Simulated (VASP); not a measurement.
# GaN in VASP: a series of runs

The runs below take GaN through single point, with PBE.

Program: VASP 6.6.1. These are calculated values, not measurements. Logs are shortened: lines on timing, memory, paths and dates and some standing lists are left out, and cuts for length are marked.

### Step 1. The cell of the first run

The typed cell holds 8 atoms: a = 3.219 Å, b = 3.219 Å, c = 10.487 Å, α = 90.00°, β = 90.00°, γ = 120.00°.

### Step 2. Single point, PBE

File INCAR:

```
  ALGO = Normal
  EDIFF = 1E-6
  ENCUT = 520
  GGA = PE
  ISIF = 2
  ISMEAR = 0
  LASPH = T
  LCHARG = F
  LREAL = F
  LWAVE = F
  NBANDS = 46
  NELM = 80
  PREC = Accurate
  SIGMA = 0.01
```

File KPOINTS:

```
Automatic mesh
0
Gamma
  2 2 1
  0.25 0.25 0.25
```

File POSCAR:

```
GaN
1.0
    3.2186213450      0.0000000014      0.0000000000
   -1.6093106738      2.7874078493      0.0000000000
    0.0000000000      0.0000000000     10.4870679900
Ga N
4 4
Direct
    0.6686631883      0.3312146125      0.2493280882
    0.3312146125      0.6686631883      0.4993280882
    0.6686631883      0.3312146125      0.7493280882
    0.3312146125      0.6686631883      0.9993280882
    0.6652205912      0.3349016080      0.4381719118
    0.3349016080      0.6652205912      0.1881719118
    0.6652205912      0.3349016080      0.9381719118
    0.3349016080      0.6652205912      0.6881719118
```

Potentials or basis: VASP PAW PBE potentials, release 64 (Ga_d, N).

Command:

```
$ cat potpaw_PBE.64/Ga_d/POTCAR potpaw_PBE.64/N/POTCAR > POTCAR
$ mpirun -np 1 vasp_std > vasp.out
```

OUTCAR:

```text
EDIFF = 1E-6
   ENCUT = 520
   GGA = PE
   ISIF = 2
   ISMEAR = 0
   LASPH = T
   LREAL = F
   NELM = 80
   PREC = Accurate

 ion  position               nearest neighbor table
   1  0.669  0.331  0.249-   6 1.96   6 1.96   6 1.97   5 1.98
   2  0.331  0.669  0.499-   5 1.96   5 1.96   5 1.97   8 1.98
   3  0.669  0.331  0.749-   8 1.96   8 1.96   8 1.97   7 1.98
   4  0.331  0.669  0.999-   7 1.96   7 1.96   7 1.97   6 1.98
   5  0.665  0.335  0.438-   2 1.96   2 1.96   2 1.97   1 1.98
   6  0.335  0.665  0.188-   1 1.96   1 1.96   1 1.97   4 1.98
   7  0.665  0.335  0.938-   4 1.96   4 1.96   4 1.97   3 1.98
   8  0.335  0.665  0.688-   3 1.96   3 1.96   3 1.97   2 1.98

  LATTYP: Found a hexagonal cell.
 ALAT       =     3.2186213450
 C/A-ratio  =     3.2582484443

  Lattice vectors:

 A1 = (   3.2186213450,   0.0000000014,   0.0000000000)
 A2 = (  -1.6093106738,   2.7874078493,   0.0000000000)
 A3 = (   0.0000000000,   0.0000000000,  10.4870679900)

Analysis of symmetry for initial positions (statically):
=====================================================================
 Subroutine PRICEL returns following result:

  LATTYP: Found a hexagonal cell.
 ALAT       =     3.2186213450
 C/A-ratio  =     1.6291242221

  Lattice vectors:

 A1 = (   3.2186213450,   0.0000000014,   0.0000000000)
 A2 = (  -1.6093106738,   2.7874078493,   0.0000000000)
 A3 = (   0.0000000000,   0.0000000000,   5.2435339950)

   2 primitive cells build up your supercell.

 Routine SETGRP: Setting up the symmetry group for a
 hexagonal supercell.

 Subroutine GETGRP returns: Found  2 space group operations
 (whereof  1 operations were pure point group operations)
 out of a pool of 24 trial point group operations.

The static configuration has the point symmetry C_1 .
 The point group associated with its full space group is C_1h.

Analysis of symmetry for dynamics (positions and initial velocities):
=====================================================================
 Subroutine PRICEL returns following result:

  LATTYP: Found a hexagonal cell.
 ALAT       =     3.2186213450
 C/A-ratio  =     1.6291242221

  Lattice vectors:

 A1 = (   3.2186213450,   0.0000000014,   0.0000000000)
 A2 = (  -1.6093106738,   2.7874078493,   0.0000000000)
 A3 = (   0.0000000000,   0.0000000000,   5.2435339950)

   2 primitive cells build up your supercell.

 Routine SETGRP: Setting up the symmetry group for a
 hexagonal supercell.

 Subroutine GETGRP returns: Found  2 space group operations
 (whereof  1 operations were pure point group operations)
 out of a pool of 24 trial point group operations.

The dynamic configuration has the point symmetry C_1 .
 The point group associated with its full space group is C_1h.

 Subroutine INISYM returns: Found  2 space group operations
 (whereof  1 operations are pure point group operations),
 and found     2 'primitive' translations

----------------------------------------------------------------------------------------

                                     Primitive cell

  volume of cell :      47.0429

  direct lattice vectors                    reciprocal lattice vectors
     3.218621345  0.000000001  0.000000000     0.310692030  0.179378127  0.000000000
    -1.609310674  2.787407849  0.000000000    -0.000000000  0.358756254  0.000000000
     0.000000000  0.000000000  5.243533995     0.000000000  0.000000000  0.190711074

  length of vectors
     3.218621345  3.218621345  5.243533995     0.358756255  0.358756254  0.190711074

  position of ions in fractional coordinates (direct lattice)
     0.668663188  0.331214612  0.498656176
     0.331214612  0.668663188  0.998656176
     0.665220591  0.334901608  0.876343824
     0.334901608  0.665220591  0.376343824

  ion indices of the primitive-cell ions
   primitive index   ion index
                 1           1
                 2           2
                 3           5
                 4           6

----------------------------------------------------------------------------------------

 KPOINTS: Automatic mesh

Automatic generation of k-mesh.
 Grid dimensions read from file:
 generate k-points for:    2    2    1

 Generating k-lattice:

  Cartesian coordinates                     Fractional coordinates (reciprocal lattice)
     0.155346015  0.089689064  0.000000000     0.500000000  0.000000000  0.000000000
    -0.000000000  0.179378127  0.000000000    -0.000000000  0.500000000  0.000000000
     0.000000000  0.000000000  0.095355537     0.000000000  0.000000000  1.000000000

  Length of vectors
     0.179378127  0.179378127  0.095355537

  Shift w.r.t. Gamma in fractional coordinates (k-lattice)
     0.250000000  0.250000000  0.250000000

 Subroutine IBZKPT returns following result:
 ===========================================

 Found     14 irreducible k-points:

 Following reciprocal coordinates:
            Coordinates               Weight
  0.125000  0.125000  0.250000      2.000000
 -0.125000  0.250000  0.250000      4.000000
 -0.250000  0.125000  0.250000      4.000000
 -0.125000 -0.125000  0.250000      2.000000
 -0.375000  0.125000  0.250000      4.000000
 -0.125000 -0.250000  0.250000      4.000000
  0.250000 -0.375000  0.250000      4.000000
  0.375000 -0.125000  0.250000      4.000000
  0.125000  0.250000  0.250000      4.000000
 -0.250000  0.375000  0.250000      4.000000
 -0.375000 -0.375000  0.250000      2.000000
  0.375000  0.250000  0.250000      4.000000
 -0.250000 -0.375000  0.250000      4.000000
  0.375000  0.375000  0.250000      2.000000
   k-points           NKPTS =     14   k-points in BZ     NKDIM =     14   number of bands    NBANDS=     46
   number of dos      NEDOS =    301   number of ions     NIONS =      8
   total plane-waves  NPLWV =  46080
   dimension x,y,z NGX =    24 NGY =   24 NGZ =   80
   dimension x,y,z NGXF=    48 NGYF=   48 NGZF=  160
   ions per type =               4   4
   NGX,Y,Z   is equivalent  to a cutoff of  12.40, 12.40, 12.68 a.u.
   NGXF,Y,Z  is equivalent  to a cutoff of  24.79, 24.79, 25.36 a.u.
 SYSTEM =  unknown system
   PREC   = accura    normal or accurate (medium, high low for compatibility)
   ISTART =      0    job   : 0-new  1-cont  2-samecut
   ICHARG =      2    charge: 1-file 2-atom 10-const
   ISPIN  =      1    spin polarized calculation?
   LNONCOLLINEAR =      F non collinear calculations
   LSORBIT =      F    spin-orbit coupling
   LASPH  =      T    aspherical Exc in radial PAW
   ENCUT  =  520.0 eV  38.22 Ry    6.18 a.u.   5.98  5.98 19.50*2*pi/ulx,y,z
   NELM   =     80;   NELMIN=  2; NELMDL= -5     # of ELM steps
   EDIFF  = 0.1E-05   stopping-criterion for ELM
   LREAL  =      F    real-space projection
   EDIFFG = 0.1E-04   stopping-criterion for IOM
   NSW    =      0    number of steps for IOM
   IBRION =     -1    ionic relax: 0-MD 1-quasi-New 2-CG
   NFREE  =      0    steps in history (QN), initial steepest desc. (CG)
   ISIF   =      2    stress and relaxation
   ISYM   =      2    0-nonsym 1-usesym 2-fastsym
   POTIM  = 0.5000    time-step for ionic-motion
   TEBEG  =    0.0;   TEEND  =   0.0 temperature during run
   PSTRESS=    0.0 pullay stress
   NELECT =      72.0000    total number of electrons
   NUPDOWN=      -1.0000    fix difference up-down
   EMIN   =  10.00;   EMAX   =-10.00  energy-range for DOS
   EFERMI =   0.00;   METHOD = LEGACY
   ISMEAR =     0;   SIGMA  =   0.01  broadening in eV -4-tet -1-fermi 0-gaus
   EFERMI_NEDOS =   21; number of points for ismear=-14 and -15
   IALGO  =     38    algorithm
   IMIX   =      4    mixing-type and parameters
     AMIX     =   0.40;   BMIX     =  1.00
     AMIX_MAG =   1.60;   BMIX_MAG =  1.00
  volume/ion in A,a.u.               =      11.76        79.37
  Fermi-wavevector in a.u.,A,eV,Ry     =   1.497422  2.829717 30.507965  2.242272
  Thomas-Fermi vector in A             =   2.609312
   LORBIT       =      0    0 simple, 1 ext, 2 COOP (PROOUT), +10 PAW based schemes
   GGA     = PE    functional components
   LHFCALC =     F    Hartree Fock is set to
   AEXX    =    0.0000 exact exchange contribution
   IVDW    =     0    specifies the selected vdW correction
   LEPSILON=     F    determine dielectric tensor
   LRPA    =     F    only Hartree local field effects (RPA)
 non-spin polarized calculation
 Gauss-broadening in eV      SIGMA  =   0.01
  energy-cutoff  :      520.00
  volume of cell :       94.09
 maximum number of plane-waves:      2552
   NGX = 11   NGY = 11   NGZ = 39

 number of electron      71.9999943 magnetization

 Free energy of the ion-electron system (eV)
  ---------------------------------------------------
  ext. energy  EPLUGINS =         0.00000000
  ---------------------------------------------------
  free energy    TOTEN  =       -49.62433731 eV

  energy without entropy =      -49.62433731  energy(sigma->0) =      -49.62433731

 E-fermi :   4.5085     XC(G=0): -11.5303

 val. band max:        4.4157505297   @ k =   0.1250   0.1250   0.2500
 cond. band min:       8.9096956483   @ k =  -0.1250   0.2500   0.2500
 fundamental gap:      4.4939451186
 Fermi energy:         4.5084954455

 k-point     1 :       0.1250    0.1250    0.2500
  band No.  band energies     occupation
      1     -10.3790      2.00000
      2     -10.1663      2.00000
      3      -9.9528      2.00000
      4      -9.8705      2.00000
      5      -8.3523      2.00000
      6      -8.3442      2.00000
[... 38 lines left out ...]
     45      14.4434      0.00000
     46      15.0457      0.00000

 k-point     2 :      -0.1250    0.2500    0.2500
  band No.  band energies     occupation
      1     -10.3798      2.00000
      2     -10.1668      2.00000
      3      -9.9533      2.00000
      4      -9.8710      2.00000
      5      -8.3506      2.00000
      6      -8.3464      2.00000
[... 38 lines left out ...]
     45      14.4103      0.00000
     46      15.0131      0.00000

 k-point     3 :      -0.2500    0.1250    0.2500
  band No.  band energies     occupation
      1     -10.3798      2.00000
      2     -10.1668      2.00000
      3      -9.9534      2.00000
      4      -9.8710      2.00000
      5      -8.3507      2.00000
      6      -8.3464      2.00000
[... 38 lines left out ...]
     45      14.4113      0.00000
     46      15.0123      0.00000

 k-point     4 :      -0.1250   -0.1250    0.2500
  band No.  band energies     occupation
      1     -10.3790      2.00000
      2     -10.1662      2.00000
      3      -9.9529      2.00000
      4      -9.8705      2.00000
      5      -8.3524      2.00000
      6      -8.3442      2.00000
[... 430 lines left out ...]
     45      13.7783      0.00000
     46      13.8465      0.00000

 k-point    13 :      -0.2500   -0.3750    0.2500
  band No.  band energies     occupation
      1      -9.8571      2.00000
      2      -9.8114      2.00000
      3      -9.8047      2.00000
      4      -9.7899      2.00000
      5      -8.3722      2.00000
      6      -8.3094      2.00000
[... 38 lines left out ...]
     45      13.7787      0.00000
     46      13.8464      0.00000

 k-point    14 :       0.3750    0.3750    0.2500
  band No.  band energies     occupation
      1      -9.8588      2.00000
      2      -9.8122      2.00000
      3      -9.8042      2.00000
      4      -9.7898      2.00000
      5      -8.3728      2.00000
      6      -8.3089      2.00000
[... 38 lines left out ...]
     45      13.8080      0.00000
     46      13.8418      0.00000

------------------------ aborting loop because EDIFF is reached ----------------------------------------

  FORCE on cell =-STRESS in cart. coord.  units (eV):
  Direction    XX          YY          ZZ          XY          YZ          ZX
  --------------------------------------------------------------------------------------
  -------------------------------------------------------------------------------------
  Total       -0.9681001     -0.9305584      0.6020474      0.0325121      0.0065203      0.0037646
  in kB      -16.4856609    -15.8463675     10.2521925      0.5536443      0.1110338      0.0641064
  external PRESSURE =      -7.3599453 kB  Pullay stress =       0.0000000 kB

 VOLUME and BASIS-vectors are now :
 -----------------------------------------------------------------------------
  energy-cutoff  :      520.00
  volume of cell :       94.09
      direct lattice vectors                 reciprocal lattice vectors
     3.218621345  0.000000001  0.000000000     0.310692030  0.179378127  0.000000000
    -1.609310674  2.787407849  0.000000000    -0.000000000  0.358756254  0.000000000
     0.000000000  0.000000000 10.487067990     0.000000000  0.000000000  0.095355537

 POSITION                                       TOTAL-FORCE (eV/Angst)
 -----------------------------------------------------------------------------------
      1.61915      0.92323      2.61472        -0.049642      0.034003     -0.007260
     -0.01003      1.86384      5.23649         0.054269     -0.025989     -0.007260
      1.61915      0.92323      7.85825        -0.049642      0.034003     -0.007260
     -0.01003      1.86384     10.48002         0.054269     -0.025989     -0.007260
      1.60213      0.93351      4.59514        -0.003291     -0.003443      0.007260
      0.00737      1.85424      1.97337        -0.001336     -0.004571      0.007260
      1.60213      0.93351      9.83867        -0.003291     -0.003443      0.007260
      0.00737      1.85424      7.21691        -0.001336     -0.004571      0.007260
 -----------------------------------------------------------------------------------
    total drift:                               -0.000046     -0.000080     -0.002811

  FREE ENERGIE OF THE ION-ELECTRON SYSTEM (eV)
  ---------------------------------------------------
  free  energy   TOTEN  =       -49.6243373111 eV

  energy  without entropy=      -49.6243373111  energy(sigma->0) =      -49.62433731
```

It took 33 s on 1 thread of Intel Xeon 6975P-C (Granite Rapids), shared host; peak memory 0.21 GiB.

Results:

```
Free energy            : -49.6243 eV
Pressure               : -0.7 GPa
Largest force          : 0.061 eV/Å
Band gap on the k mesh : 4.49 eV
```

Forces in eV/Å, atoms in the order of the input:
```
Ga  -0.050  0.034 -0.007
Ga   0.054 -0.026 -0.007
Ga  -0.050  0.034 -0.007
Ga   0.054 -0.026 -0.007
N   -0.003 -0.003  0.007
N   -0.001 -0.005  0.007
N   -0.003 -0.003  0.007
N   -0.001 -0.005  0.007
```

Levels at points of the mesh, in eV from the valence-band top:
| k point | band 33 | band 34 | band 35 | band 36 | band 37 | band 38 | band 39 | band 40 |
| --- | --- | --- | --- | --- | --- | --- | --- | --- |
| (0.12, 0.12, 0.25) | -0.63 | -0.51 | -0.10 | 0.00 | 4.50 | 5.29 | 6.36 | 6.54 |

Caveat: the k points lie up to 1.13 Å⁻¹ apart; a shifted mesh leaves out Γ, where band edges can lie. A k mesh can miss the band edges.

### Step 3. Single point, PBE

File INCAR:

```
SYSTEM = GaN
PREC     = Accurate       ! precision mode
ENCUT    = 520            ! plane-wave cutoff, eV
EDIFF    = 1E-7           ! SCF threshold, eV
ISMEAR   = -1             ! smearing method
SIGMA    = 0.01           ! smearing width, eV
LREAL    = Auto         
LASPH    = .TRUE.         ! aspherical terms in the spheres
NELM     = 80             ! most SCF steps
ALGO     = Normal         ! electronic algorithm
ISIF     = 2              ! what is computed and relaxed
LWAVE    = .FALSE.        ! write WAVECAR
LCHARG   = .FALSE.        ! write CHGCAR
GGA      = PE             ! functional
NBANDS   = 86             ! bands
```

File KPOINTS:

```
Automatic mesh
0
Gamma
  2 2 4
  0.5 0.5 0.5
```

File POSCAR:

```
GaN
1.0
    6.4372426900      0.0000000029      0.0000000000
   -3.2186213475      5.5748156986      0.0000000000
    0.0000000000      0.0000000000      5.2435339950
Ga N
8 8
Direct
    0.3343315942      0.1656073062      0.4986561764
    0.1656073062      0.3343315942      0.9986561764
    0.3343315942      0.6656073062      0.4986561764
    0.1656073062      0.8343315942      0.9986561764
    0.8343315942      0.1656073062      0.4986561764
    0.6656073062      0.3343315942      0.9986561764
    0.8343315942      0.6656073062      0.4986561764
    0.6656073062      0.8343315942      0.9986561764
    0.3326102956      0.1674508040      0.8763438236
    0.1674508040      0.3326102956      0.3763438236
    0.3326102956      0.6674508040      0.8763438236
    0.1674508040      0.8326102956      0.3763438236
    0.8326102956      0.1674508040      0.8763438236
    0.6674508040      0.3326102956      0.3763438236
    0.8326102956      0.6674508040      0.8763438236
    0.6674508040      0.8326102956      0.3763438236
```

Potentials or basis: VASP PAW PBE potentials, release 64 (Ga_d, N).

Command:

```
$ cat potpaw_PBE.64/Ga_d/POTCAR potpaw_PBE.64/N/POTCAR > POTCAR
$ mpirun -np 1 vasp_std > vasp.out
```

It took 4.4 min on 1 thread of Intel Xeon 6975P-C (Granite Rapids), shared host; peak memory 0.36 GiB.

Results (log left out):

| Quantity | Value |
| --- | --- |
| Free energy | -97.3931 eV |
| Pressure | 0.0 GPa |
| Largest force | 0.082 eV/Å |
| Band gap on the k mesh | 3.20 eV |

Forces on the atoms (eV/Å):
```
Ga  -0.052  0.035  0.053
Ga   0.057 -0.027  0.053
Ga  -0.052  0.035  0.053
Ga   0.057 -0.027  0.053
Ga  -0.052  0.035  0.053
Ga   0.057 -0.027  0.053
Ga  -0.052  0.035  0.053
Ga   0.057 -0.027  0.053
N   -0.003 -0.004 -0.053
N   -0.002 -0.004 -0.053
N   -0.003 -0.004 -0.053
N   -0.002 -0.004 -0.053
N   -0.003 -0.004 -0.053
N   -0.002 -0.004 -0.053
N   -0.003 -0.004 -0.053
N   -0.002 -0.004 -0.053
```

Stress tensor (GPa, compression positive):
```
 0.08  0.06  0.01
 0.06  0.15  0.01
 0.01  0.01 -0.11
```

Levels at points of the mesh, in eV from the valence-band top:
```csv
k point,band 69,band 70,band 71,band 72,band 73,band 74,band 75,band 76
"(0.25, 0.25, 0.12)",-0.85,-0.85,-0.43,-0.33,4.16,5.16,5.16,5.67
```

Caveat: the k points lie up to 0.56 Å⁻¹ apart; a shifted mesh leaves out Γ, where band edges can lie.
